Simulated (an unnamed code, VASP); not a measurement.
## Two plane-wave programs on Ca2CuS2O2

```
CELL_PARAMETERS angstrom
3.91333 0.00000 0.00000
0.00000 3.91333 0.00000
0.00000 0.00000 7.84740
ATOMIC_POSITIONS crystal
Cu 0.00000 0.00000 0.50000
Ca 0.50000 0.50000 0.29189
Ca 0.50000 0.50000 0.70811
S 0.00000 0.00000 0.13831
S 0.00000 0.00000 0.86169
O 0.50000 0.00000 0.50000
O 0.00000 0.50000 0.50000
```

Change from the starting cell: volume scaled by 1.04.

Alike in both runs: task single point; functional PBE; k mesh 7 × 7 × 4; occupations fermi-dirac, width 0.05 eV; no spin polarisation.

```csv
,VASP,unnamed code
version,VASP 6.6.1,unnamed code
potentials or method,"VASP PAW PBE potentials, release 64 (Cu, Ca_sv, S, O)",unnamed-code PAW
plane-wave cutoff (eV),520,420
valence electrons in the cell,55,63
```

The unnamed code gave:

- gap on the k mesh at the Fermi level (eV): none
- pressure (GPa): -3.1
- largest component of the traceless stress (GPa): 0.19
- rms of the force components (eV/Å): 0.106

Which values does VASP return?

gap on the k mesh at the Fermi level (eV): none; pressure (GPa): -2.9; largest component of the traceless stress (GPa): 0.16; rms of the force components (eV/Å): 0.117.

Atom by atom the forces differ by 0.031 eV/Å (rms over components). A gap of «none» marks a metal or a gap that the smearing closes. The two sets of potentials don't hold the same shells in valence.

Caveats: an odd number of electrons without spin polarisation forces a metal; a magnetic or distorted state may lie lower; the run has no spin polarisation; semilocal functionals often make such compounds metallic where correlation or magnetic order opens a gap, which also shifts bond lengths.

Time and hardware:

|  | VASP | unnamed code |
| --- | --- | --- |
| wall time | not given | 2.2 s |
| run on | 1 core | 4 threads |
| processor | Intel Xeon Platinum 8259CL (Skylake/Cascade Lake) | Intel Xeon 6975P-C (Granite Rapids) |
| launch command | `mpirun -np 1 vasp_std > vasp.out` | `dft run input.yaml --threads 4 --pin off --max-ram 10240MiB --backend cpu --events-out ev --progress --plain --runs-dir out` |

Each run was timed once on a host shared with other jobs, which can slow it. A time includes anything else that the run computed. The unnamed code was a development build.
